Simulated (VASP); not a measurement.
# ThRh2 in VASP: single point with r2SCAN

Aim: the single point of ThRh2 with r2SCAN.

All numbers are computed with VASP 6.6.1; they aren't measurements. Logs are shortened: lines on timing, memory, paths and dates and some standing lists are left out, and cuts for length are marked.

## (1) The cell of the first run

The typed cell holds 6 atoms: a = 4.661 Å, b = 4.661 Å, c = 5.889 Å, α = 90.00°, β = 90.00°, γ = 120.00°.

## (2) Single point, r2SCAN

Input file POSCAR:

```
ThRh2
1.0
    4.6608178900      0.0000000000      0.0000000000
   -2.3304089500      4.0363850900      0.0000000000
    0.0000000000      0.0000000000      5.8892036800
Rh Th
4 2
Direct
    0.0000000000      0.0000000000      0.0000000000
    0.0000000000      0.0000000000      0.5000000000
    0.3333000000      0.6667000000      0.7500000000
    0.6666000000      0.3333000000      0.2500000000
    0.3333000000      0.6667000000      0.2500000000
    0.6666000000      0.3333000000      0.7500000000
```

Input file INCAR.step1:

```
PREC     = Accurate       # precision mode
ENCUT    = 800            # plane-wave cutoff, eV
ISMEAR   = 0              # smearing method
SIGMA    = 0.1265         # smearing width, eV
LREAL    = F              # projectors in reciprocal space
LASPH    = T              # aspherical terms in the spheres
NELM     = 200            # most SCF steps
NBANDS   = 55             # bands
GGA      = PE             # functional
ALGO     = Normal         # electronic algorithm
EDIFF    = 1E-5           # SCF threshold, eV
LWAVE    = T              # write WAVECAR
LCHARG   = F              # write CHGCAR
GGA_COMPAT= F            
LMAXMIX  = 6              # l up to which the mixer works
```

Input file INCAR.step2:

```
PREC     = Accurate       # precision mode
ENCUT    = 800            # plane-wave cutoff, eV
EDIFF    = 1E-6           # SCF threshold, eV
ISMEAR   = 0              # smearing method
SIGMA    = 0.1265         # smearing width, eV
LREAL    = F              # projectors in reciprocal space
LASPH    = T              # aspherical terms in the spheres
NELM     = 200            # most SCF steps
ALGO     = Normal         # electronic algorithm
ISIF     = 2              # what is computed and relaxed
LWAVE    = F              # write WAVECAR
LCHARG   = F              # write CHGCAR
METAGGA  = R2SCAN         # meta-GGA
LMIXTAU  = T            
NBANDS   = 55             # bands
ISTART   = 1            
GGA_COMPAT= F            
LMAXMIX  = 6              # l up to which the mixer works
```

Input file KPOINTS:

```
regular mesh
0
Gamma
  5 5 3
```

Potentials or basis: VASP PAW PBE potentials, release 64 (Rh_sv_GW, Th).

The run is started by

```
cat potpaw_PBE.64/Rh_sv_GW/POTCAR potpaw_PBE.64/Th/POTCAR > POTCAR
cp INCAR.step1 INCAR
mpirun -np 1 vasp_std > vasp.out
cp INCAR.step2 INCAR
mpirun -np 1 vasp_std > vasp.out
```

OUTCAR:

```text
PREC = Accurate
   ENCUT = 800
   EDIFF = 1E-6
   ISMEAR = 0
   LREAL = F
   LASPH = T
   NELM = 200
   ISIF = 2
   METAGGA = R2SCAN
   ISTART = 1

 ion  position               nearest neighbor table
   1  0.000  0.000  0.000-   6 3.07   5 3.07   6 3.07   5 3.07   5 3.07   6 3.07
   2  0.000  0.000  0.500-   6 3.07   5 3.07   6 3.07   5 3.07   5 3.07   6 3.07
   3  0.333  0.667  0.750-   6 2.69   6 2.69   6 2.69   5 2.94   5 2.94
   4  0.667  0.333  0.250-   5 2.69   5 2.69   5 2.69   6 2.94   6 2.94
   5  0.333  0.667  0.250-   4 2.69   4 2.69   4 2.69   3 2.94   3 2.94   1 3.07   2 3.07   2 3.07
                             1 3.07   2 3.07   1 3.07
   6  0.667  0.333  0.750-   3 2.69   3 2.69   3 2.69   4 2.94   4 2.94   1 3.07   2 3.07   1 3.07
                             2 3.07   1 3.07   2 3.07

  LATTYP: Found a hexagonal cell.
 ALAT       =     4.6608178900
 C/A-ratio  =     1.2635558434

  Lattice vectors:

 A1 = (   4.6608178900,   0.0000000000,   0.0000000000)
 A2 = (  -2.3304089500,   4.0363850900,   0.0000000000)
 A3 = (   0.0000000000,   0.0000000000,   5.8892036800)

Analysis of symmetry for initial positions (statically):
=====================================================================
 Subroutine PRICEL returns:
 Original cell was already a primitive cell.

 Routine SETGRP: Setting up the symmetry group for a
 hexagonal supercell.

 Subroutine GETGRP returns: Found  4 space group operations
 (whereof  2 operations were pure point group operations)
 out of a pool of 24 trial point group operations.

The static configuration has the point symmetry C_2 .
 The point group associated with its full space group is C_2v.

Analysis of symmetry for dynamics (positions and initial velocities):
=====================================================================
 Subroutine PRICEL returns:
 Original cell was already a primitive cell.

 Routine SETGRP: Setting up the symmetry group for a
 hexagonal supercell.

 Subroutine GETGRP returns: Found  4 space group operations
 (whereof  2 operations were pure point group operations)
 out of a pool of 24 trial point group operations.

The dynamic configuration has the point symmetry C_2 .
 The point group associated with its full space group is C_2v.

 Subroutine INISYM returns: Found  4 space group operations
 (whereof  2 operations are pure point group operations),
 and found     1 'primitive' translations

----------------------------------------------------------------------------------------

                                     Primitive cell

  volume of cell :     110.7927

  direct lattice vectors                    reciprocal lattice vectors
     4.660817890  0.000000000  0.000000000     0.214554618  0.123873216  0.000000000
    -2.330408950  4.036385090  0.000000000     0.000000000  0.247746431  0.000000000
     0.000000000  0.000000000  5.889203680     0.000000000  0.000000000  0.169802244

  length of vectors
     4.660817890  4.660816502  5.889203680     0.247746357  0.247746431  0.169802244

  position of ions in fractional coordinates (direct lattice)
     0.000000000  0.000000000  0.000000000
     0.000000000  0.000000000  0.500000000
     0.333300000  0.666700000  0.750000000
     0.666600000  0.333300000  0.250000000
     0.333300000  0.666700000  0.250000000
     0.666600000  0.333300000  0.750000000

  ion indices of the primitive-cell ions
   primitive index   ion index
                 1           1
                 2           2
                 3           3
                 4           4
                 5           5
                 6           6

----------------------------------------------------------------------------------------

 KPOINTS: regular mesh

Automatic generation of k-mesh.
 Grid dimensions read from file:
 generate k-points for:    5    5    3

 Generating k-lattice:

  Cartesian coordinates                     Fractional coordinates (reciprocal lattice)
     0.042910924  0.024774643  0.000000000     0.200000000  0.000000000  0.000000000
     0.000000000  0.049549286  0.000000000     0.000000000  0.200000000  0.000000000
     0.000000000  0.000000000  0.056600748     0.000000000  0.000000000  0.333333333

  Length of vectors
     0.049549271  0.049549286  0.056600748

  Shift w.r.t. Gamma in fractional coordinates (k-lattice)
     0.000000000  0.000000000  0.000000000

 Subroutine IBZKPT returns following result:
 ===========================================

 Found     18 irreducible k-points:

 Following reciprocal coordinates:
            Coordinates               Weight
  0.000000  0.000000  0.000000      1.000000
  0.200000  0.000000  0.000000      4.000000
  0.000000  0.200000  0.000000      2.000000
  0.400000  0.000000  0.000000      4.000000
  0.000000  0.400000  0.000000      2.000000
  0.200000  0.200000  0.000000      4.000000
[... 10 lines left out ...]
  0.400000  0.200000  0.333333      8.000000
 -0.200000 -0.400000  0.333333      4.000000
   k-points           NKPTS =     18   k-points in BZ     NKDIM =     18   number of bands    NBANDS=     55
   number of dos      NEDOS =    301   number of ions     NIONS =      6
   total plane-waves  NPLWV = 124416
   dimension x,y,z NGX =    48 NGY =   48 NGZ =   54
   dimension x,y,z NGXF=    96 NGYF=   96 NGZF=  108
   ions per type =               4   2
   NGX,Y,Z   is equivalent  to a cutoff of  17.12, 17.12, 15.24 a.u.
   NGXF,Y,Z  is equivalent  to a cutoff of  34.24, 34.24, 30.49 a.u.
 SYSTEM =  unknown system
   PREC   = accura    normal or accurate (medium, high low for compatibility)
   ISTART =      1    job   : 0-new  1-cont  2-samecut
   ICHARG =      0    charge: 1-file 2-atom 10-const
   ISPIN  =      1    spin polarized calculation?
   LNONCOLLINEAR =      F non collinear calculations
   LSORBIT =      F    spin-orbit coupling
   LASPH  =      T    aspherical Exc in radial PAW
   ENCUT  =  800.0 eV  58.80 Ry    7.67 a.u.  10.75 10.75 13.58*2*pi/ulx,y,z
   NELM   =    200;   NELMIN=  2; NELMDL=  0     # of ELM steps
   EDIFF  = 0.1E-05   stopping-criterion for ELM
   LREAL  =      F    real-space projection
   EDIFFG = 0.1E-04   stopping-criterion for IOM
   NSW    =      0    number of steps for IOM
   IBRION =     -1    ionic relax: 0-MD 1-quasi-New 2-CG
   NFREE  =      0    steps in history (QN), initial steepest desc. (CG)
   ISIF   =      2    stress and relaxation
   ISYM   =      2    0-nonsym 1-usesym 2-fastsym
   POTIM  = 0.5000    time-step for ionic-motion
   TEBEG  =    0.0;   TEEND  =   0.0 temperature during run
   PSTRESS=    0.0 pullay stress
   NELECT =      92.0000    total number of electrons
   NUPDOWN=      -1.0000    fix difference up-down
   EMIN   =  10.00;   EMAX   =-10.00  energy-range for DOS
   EFERMI =   0.00;   METHOD = LEGACY
   ISMEAR =     0;   SIGMA  =   0.13  broadening in eV -4-tet -1-fermi 0-gaus
   EFERMI_NEDOS =   21; number of points for ismear=-14 and -15
   IALGO  =     38    algorithm
   IMIX   =      4    mixing-type and parameters
     AMIX     =   0.40;   BMIX     =  1.00
     AMIX_MAG =   1.60;   BMIX_MAG =  1.00
  volume/ion in A,a.u.               =      18.47       124.61
  Fermi-wavevector in a.u.,A,eV,Ry     =   1.538746  2.907809 32.215059  2.367740
  Thomas-Fermi vector in A             =   2.645071
   LORBIT       =      0    0 simple, 1 ext, 2 COOP (PROOUT), +10 PAW based schemes
   METAGGA = R2SCAN    functional components
   LHFCALC =     F    Hartree Fock is set to
   AEXX    =    0.0000 exact exchange contribution
   IVDW    =     0    specifies the selected vdW correction
   LEPSILON=     F    determine dielectric tensor
   LRPA    =     F    only Hartree local field effects (RPA)
 non-spin polarized calculation
 Gauss-broadening in eV      SIGMA  =   0.13
  energy-cutoff  :      800.00
  volume of cell :      110.79
 maximum number of plane-waves:      5727
 NGX is ok and might be reduce to    48
   NGX = 21   NGY = 21   NGZ = 27

 number of electron      91.9999987 magnetization

 Free energy of the ion-electron system (eV)
  ---------------------------------------------------
  ext. energy  EPLUGINS =         0.00000000
  ---------------------------------------------------
  free energy    TOTEN  =      -245.07248544 eV

  energy without entropy =     -245.06087974  energy(sigma->0) =     -245.06668259

 E-fermi :   9.8009     XC(G=0): -13.7294

 val. band max:        9.6554146315   @ k =   0.0000   0.0000   0.0000
 cond. band min:       9.8253695790   @ k =   0.2000   0.0000   0.0000
 fundamental gap:      0.1699549475
 Fermi energy:         9.8009280815

 k-point     1 :       0.0000    0.0000    0.0000
  band No.  band energies     occupation
      1     -70.7540      2.00000
      2     -70.7531      2.00000
      3     -70.4403      2.00000
      4     -70.4281      2.00000
      5     -37.9907      2.00000
      6     -37.9904      2.00000
[... 47 lines left out ...]
     54      12.2879      0.00000
     55      12.9192      0.00000

 k-point     2 :       0.2000    0.0000    0.0000
  band No.  band energies     occupation
      1     -70.7539      2.00000
      2     -70.7531      2.00000
      3     -70.4405      2.00000
      4     -70.4281      2.00000
      5     -37.9959      2.00000
      6     -37.9944      2.00000
[... 47 lines left out ...]
     54      12.6197      0.00000
     55      12.7217      0.00000

 k-point     3 :       0.0000    0.2000    0.0000
  band No.  band energies     occupation
      1     -70.7539      2.00000
      2     -70.7531      2.00000
      3     -70.4405      2.00000
      4     -70.4281      2.00000
      5     -37.9961      2.00000
      6     -37.9942      2.00000
[... 804 lines left out ...]
 k-point    17 :       0.4000    0.2000    0.3333
  band No.  band energies     occupation
      1     -70.7533      2.00000
      2     -70.7533      2.00000
      3     -70.4376      2.00000
      4     -70.4312      2.00000
      5     -38.0053      2.00000
      6     -38.0044      2.00000
[... 47 lines left out ...]
     54      13.1414      0.00000
     55      13.1747      0.00000

 k-point    18 :      -0.2000   -0.4000    0.3333
  band No.  band energies     occupation
      1     -70.7533      2.00000
      2     -70.7533      2.00000
      3     -70.4376      2.00000
      4     -70.4312      2.00000
      5     -38.0054      2.00000
      6     -38.0045      2.00000
[... 47 lines left out ...]
     54      13.1411      0.00000
     55      13.1711      0.00000

------------------------ aborting loop because EDIFF is reached ----------------------------------------

  FORCE on cell =-STRESS in cart. coord.  units (eV):
  Direction    XX          YY          ZZ          XY          YZ          ZX
  --------------------------------------------------------------------------------------
  -------------------------------------------------------------------------------------
  Total        3.2023297      3.2074669      2.4059499     -0.0000000      0.0000000      0.0000000
  in kB       46.3089919     46.3832803     34.7925180     -0.0000001      0.0000000      0.0000000
  external PRESSURE =      42.4949301 kB  Pullay stress =       0.0000000 kB

 VOLUME and BASIS-vectors are now :
 -----------------------------------------------------------------------------
  energy-cutoff  :      800.00
  volume of cell :      110.79
      direct lattice vectors                 reciprocal lattice vectors
     4.660817890  0.000000000  0.000000000     0.214554618  0.123873216  0.000000000
    -2.330408950  4.036385090  0.000000000     0.000000000  0.247746431  0.000000000
     0.000000000  0.000000000  5.889203680     0.000000000  0.000000000  0.169802244

 POSITION                                       TOTAL-FORCE (eV/Angst)
 -----------------------------------------------------------------------------------
      0.00000      0.00000      0.00000        -0.000788      0.000000     -0.000000
      0.00000      0.00000      2.94460        -0.000788      0.000000     -0.000000
     -0.00023      2.69106      4.41690         0.000227     -0.001013     -0.000000
      2.33018      1.34533      1.47230         0.000227      0.001013      0.000000
     -0.00023      2.69106      1.47230         0.000561     -0.001435     -0.000000
      2.33018      1.34533      4.41690         0.000561      0.001435     -0.000000
 -----------------------------------------------------------------------------------
    total drift:                               -0.000007      0.000000      0.000000

  FREE ENERGIE OF THE ION-ELECTRON SYSTEM (eV)
  ---------------------------------------------------
  free  energy   TOTEN  =      -245.0724854413 eV

  energy  without entropy=     -245.0608797396  energy(sigma->0) =     -245.06668259
```

It took 10 min on 1 thread of Intel Xeon 6975P-C (Granite Rapids), shared host; peak memory 0.53 GiB.

Results:

| Quantity | Value |
| --- | --- |
| Free energy | -245.0725 eV |
| Pressure | 4.2 GPa |
| Band gap on the k mesh | zero (bands 46 and 47 overlap by 0.19 eV) |

Stress tensor (GPa, compression positive):
```
4.63 0.00 0.00
0.00 4.64 0.00
0.00 0.00 3.48
```

Caveat: the cell stands under pressure; the PAW data sets were made with another functional, which shifts forces and pressure a little; spin-orbit coupling is left out, which moves the levels of the heavy elements.

The gap in the log of VASP goes by the Fermi energy; the results here count the filled bands.